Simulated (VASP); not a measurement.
# La3SnC (Pm-3m) in VASP: a series of runs, part 2 of 2

VASP 6.6.1. Earlier steps stand in the parts before.

**3. Single point, PBEsol**

This run uses another cell than the first one, of 31.30 Å³/atom.

Contents of INCAR:

```
SYSTEM = La3SnC
PREC     = Accurate       ! precision mode
ENCUT    = 520            ! plane-wave cutoff, eV
EDIFF    = 1E-6           ! SCF threshold, eV
ISMEAR   = -1             ! smearing method
SIGMA    = 0.1            ! smearing width, eV
LREAL    = .False.        ! projectors in reciprocal space
LASPH    = .True.         ! aspherical terms in the spheres
NELM     = 60             ! most SCF steps
ALGO     = Normal         ! electronic algorithm
ISIF     = 2              ! what is computed and relaxed
LWAVE    = .False.        ! write WAVECAR
LCHARG   = .False.        ! write CHGCAR
GGA      = PS             ! functional
NBANDS   = 34             ! bands
```

Contents of KPOINTS:

```
regular mesh
0
Gamma
  5 5 5
  0 0 0
```

Contents of POSCAR:

```
La3SnC
1.0
    5.3888118867      0.0000000000      0.0000000000
    0.0000000000      5.3888118867      0.0000000000
    0.0000000000      0.0000000000      5.3888118867
La Sn C
3 1 1
Direct
    0.5000000000      0.0000000000      0.0000000000
    0.0000000000      0.5000000000      0.0000000000
    0.0000000000      0.0000000000      0.5000000000
    0.5000000000      0.5000000000      0.5000000000
    0.0000000000      0.0000000000      0.0000000000
```

Potentials or basis: VASP PAW PBE potentials, release 64 (La, Sn_d, C).

Run with:

```sh
cat potpaw_PBE.64/La/POTCAR potpaw_PBE.64/Sn_d/POTCAR potpaw_PBE.64/C/POTCAR > POTCAR
mpirun -np 1 vasp_std > vasp.out
```

OUTCAR:

```text
SYSTEM = La3SnC
   PREC = Accurate
   ENCUT = 520
   EDIFF = 1E-6
   ISMEAR = -1
   LREAL = .False.
   LASPH = .True.
   NELM = 60
   ISIF = 2
   GGA = PS

 ion  position               nearest neighbor table
   1  0.500  0.000  0.000-   5 2.69   5 2.69
   2  0.000  0.500  0.000-   5 2.69   5 2.69
   3  0.000  0.000  0.500-   5 2.69   5 2.69
   4  0.500  0.500  0.500-
   5  0.000  0.000  0.000-   1 2.69   2 2.69   3 2.69   3 2.69   2 2.69   1 2.69

  LATTYP: Found a simple cubic cell.
 ALAT       =     5.3888118867

  Lattice vectors:

 A1 = (   5.3888118867,   0.0000000000,   0.0000000000)
 A2 = (   0.0000000000,   5.3888118867,   0.0000000000)
 A3 = (   0.0000000000,   0.0000000000,   5.3888118867)

Analysis of symmetry for initial positions (statically):
=====================================================================
 Subroutine PRICEL returns:
 Original cell was already a primitive cell.

 Routine SETGRP: Setting up the symmetry group for a
 simple cubic supercell.

 Subroutine GETGRP returns: Found 48 space group operations
 (whereof 48 operations were pure point group operations)
 out of a pool of 48 trial point group operations.

The static configuration has the point symmetry O_h .

Analysis of symmetry for dynamics (positions and initial velocities):
=====================================================================
 Subroutine PRICEL returns:
 Original cell was already a primitive cell.

 Routine SETGRP: Setting up the symmetry group for a
 simple cubic supercell.

 Subroutine GETGRP returns: Found 48 space group operations
 (whereof 48 operations were pure point group operations)
 out of a pool of 48 trial point group operations.

The dynamic configuration has the point symmetry O_h .

 Subroutine INISYM returns: Found 48 space group operations
 (whereof 48 operations are pure point group operations),
 and found     1 'primitive' translations

----------------------------------------------------------------------------------------

                                     Primitive cell

  volume of cell :     156.4873

  direct lattice vectors                    reciprocal lattice vectors
     5.388811887  0.000000000  0.000000000     0.185569662  0.000000000  0.000000000
     0.000000000  5.388811887  0.000000000     0.000000000  0.185569662  0.000000000
     0.000000000  0.000000000  5.388811887     0.000000000  0.000000000  0.185569662

  length of vectors
     5.388811887  5.388811887  5.388811887     0.185569662  0.185569662  0.185569662

  position of ions in fractional coordinates (direct lattice)
     0.500000000  0.000000000  0.000000000
     0.000000000  0.500000000  0.000000000
     0.000000000  0.000000000  0.500000000
     0.500000000  0.500000000  0.500000000
     0.000000000  0.000000000  0.000000000

  ion indices of the primitive-cell ions
   primitive index   ion index
                 1           1
                 2           2
                 3           3
                 4           4
                 5           5

----------------------------------------------------------------------------------------

 KPOINTS: regular mesh

Automatic generation of k-mesh.
 Grid dimensions read from file:
 generate k-points for:    5    5    5

 Generating k-lattice:

  Cartesian coordinates                     Fractional coordinates (reciprocal lattice)
     0.037113932  0.000000000  0.000000000     0.200000000  0.000000000  0.000000000
     0.000000000  0.037113932  0.000000000     0.000000000  0.200000000  0.000000000
     0.000000000  0.000000000  0.037113932     0.000000000  0.000000000  0.200000000

  Length of vectors
     0.037113932  0.037113932  0.037113932

  Shift w.r.t. Gamma in fractional coordinates (k-lattice)
     0.000000000  0.000000000  0.000000000

 Subroutine IBZKPT returns following result:
 ===========================================

 Found     10 irreducible k-points:

 Following reciprocal coordinates:
            Coordinates               Weight
  0.000000  0.000000  0.000000      1.000000
  0.200000  0.000000  0.000000      6.000000
  0.400000  0.000000  0.000000      6.000000
  0.200000  0.200000  0.000000     12.000000
  0.400000  0.200000  0.000000     24.000000
  0.400000  0.400000  0.000000     12.000000
  0.200000  0.200000  0.200000      8.000000
  0.400000  0.200000  0.200000     24.000000
  0.400000  0.400000  0.200000     24.000000
  0.400000  0.400000  0.400000      8.000000
   k-points           NKPTS =     10   k-points in BZ     NKDIM =     10   number of bands    NBANDS=     34
   number of dos      NEDOS =    301   number of ions     NIONS =      5
   total plane-waves  NPLWV =  64000
   dimension x,y,z NGX =    40 NGY =   40 NGZ =   40
   dimension x,y,z NGXF=    80 NGYF=   80 NGZF=   80
   ions per type =               3   1   1
   NGX,Y,Z   is equivalent  to a cutoff of  12.34, 12.34, 12.34 a.u.
   NGXF,Y,Z  is equivalent  to a cutoff of  24.68, 24.68, 24.68 a.u.
 SYSTEM =  La3SnC
   PREC   = accura    normal or accurate (medium, high low for compatibility)
   ISTART =      0    job   : 0-new  1-cont  2-samecut
   ICHARG =      2    charge: 1-file 2-atom 10-const
   ISPIN  =      1    spin polarized calculation?
   LNONCOLLINEAR =      F non collinear calculations
   LSORBIT =      F    spin-orbit coupling
   LASPH  =      T    aspherical Exc in radial PAW
   ENCUT  =  520.0 eV  38.22 Ry    6.18 a.u.  10.02 10.02 10.02*2*pi/ulx,y,z
   NELM   =     60;   NELMIN=  2; NELMDL= -5     # of ELM steps
   EDIFF  = 0.1E-05   stopping-criterion for ELM
   LREAL  =      F    real-space projection
   EDIFFG = 0.1E-04   stopping-criterion for IOM
   NSW    =      0    number of steps for IOM
   IBRION =     -1    ionic relax: 0-MD 1-quasi-New 2-CG
   NFREE  =      0    steps in history (QN), initial steepest desc. (CG)
   ISIF   =      2    stress and relaxation
   ISYM   =      2    0-nonsym 1-usesym 2-fastsym
   POTIM  = 0.5000    time-step for ionic-motion
   TEBEG  =    0.0;   TEEND  =   0.0 temperature during run
   PSTRESS=    0.0 pullay stress
   NELECT =      51.0000    total number of electrons
   NUPDOWN=      -1.0000    fix difference up-down
   EMIN   =  10.00;   EMAX   =-10.00  energy-range for DOS
   EFERMI =   0.00;   METHOD = LEGACY
   ISMEAR =    -1;   SIGMA  =   0.10  broadening in eV -4-tet -1-fermi 0-gaus
   EFERMI_NEDOS =   21; number of points for ismear=-14 and -15
   IALGO  =     38    algorithm
   IMIX   =      4    mixing-type and parameters
     AMIX     =   0.40;   BMIX     =  1.00
     AMIX_MAG =   1.60;   BMIX_MAG =  1.00
  volume/ion in A,a.u.               =      31.30       211.21
  Fermi-wavevector in a.u.,A,eV,Ry     =   1.126605  2.128976 17.269058  1.269240
  Thomas-Fermi vector in A             =   2.263288
   LORBIT       =      0    0 simple, 1 ext, 2 COOP (PROOUT), +10 PAW based schemes
   GGA     = PS    functional components
   LHFCALC =     F    Hartree Fock is set to
   AEXX    =    0.0000 exact exchange contribution
   IVDW    =     0    specifies the selected vdW correction
   LEPSILON=     F    determine dielectric tensor
   LRPA    =     F    only Hartree local field effects (RPA)
 non-spin polarized calculation
  energy-cutoff  :      520.00
  volume of cell :      156.49
 maximum number of plane-waves:      4231
   NGX = 21   NGY = 21   NGZ = 21

 number of electron      51.0000007 magnetization

 Free energy of the ion-electron system (eV)
  ---------------------------------------------------
  ext. energy  EPLUGINS =         0.00000000
  ---------------------------------------------------
  free energy    TOTEN  =       -31.94278620 eV

  energy without entropy =      -31.85432106  energy(sigma->0) =      -31.89855363

 E-fermi :   6.8927     XC(G=0):  -9.6053

 val. band max:        6.8767508337   @ k =   0.0000   0.0000   0.0000
 cond. band min:       6.9232526356   @ k =   0.2000   0.0000   0.0000
 fundamental gap:      0.0465018019
 Fermi energy:         6.8927299304

 k-point     1 :       0.0000    0.0000    0.0000
  band No.  band energies     occupation
      1     -25.9702      2.00000
      2     -25.8037      2.00000
      3     -25.8037      2.00000
      4     -13.7604      2.00000
      5     -13.7604      2.00000
      6     -13.7604      2.00000
[... 359 lines left out ...]
     33       8.7184      0.00000
     34       8.7269      0.00000

------------------------ aborting loop because EDIFF is reached ----------------------------------------

  FORCE on cell =-STRESS in cart. coord.  units (eV):
  Direction    XX          YY          ZZ          XY          YZ          ZX
  --------------------------------------------------------------------------------------
  -------------------------------------------------------------------------------------
  Total       -6.9439512     -6.9439512     -6.9439512     -0.0000000     -0.0000000      0.0000000
  in kB      -71.0948547    -71.0948547    -71.0948547     -0.0000000     -0.0000000      0.0000000
  external PRESSURE =     -71.0948547 kB  Pullay stress =       0.0000000 kB

 VOLUME and BASIS-vectors are now :
 -----------------------------------------------------------------------------
  energy-cutoff  :      520.00
  volume of cell :      156.49
      direct lattice vectors                 reciprocal lattice vectors
     5.388811887  0.000000000  0.000000000     0.185569662  0.000000000  0.000000000
     0.000000000  5.388811887  0.000000000     0.000000000  0.185569662  0.000000000
     0.000000000  0.000000000  5.388811887     0.000000000  0.000000000  0.185569662

 POSITION                                       TOTAL-FORCE (eV/Angst)
 -----------------------------------------------------------------------------------
      2.69441      0.00000      0.00000         0.000000      0.000000      0.000000
      0.00000      2.69441      0.00000         0.000000      0.000000      0.000000
      0.00000      0.00000      2.69441         0.000000      0.000000      0.000000
      2.69441      2.69441      2.69441         0.000000      0.000000      0.000000
      0.00000      0.00000      0.00000         0.000000      0.000000      0.000000
 -----------------------------------------------------------------------------------
    total drift:                               -0.000000      0.000000     -0.000000

  FREE ENERGIE OF THE ION-ELECTRON SYSTEM (eV)
  ---------------------------------------------------
  free  energy   TOTEN  =       -31.9427862047 eV

  energy  without entropy=      -31.8543210590  energy(sigma->0) =      -31.89855363
```

It took 2.9 min on 1 thread of Intel Xeon 8259CL, shared host; peak memory 0.28 GiB.

What came out:

```
Free energy            : -31.9428 eV
Pressure               : -7.1 GPa
Band gap on the k mesh : zero (an odd number of electrons rules out a gap without spin polarisation)
```

Caveat: the cell stands under tension; the PAW data sets were made with another functional, which shifts forces and pressure a little; spin-orbit coupling is left out, which moves the levels of the heavy elements.
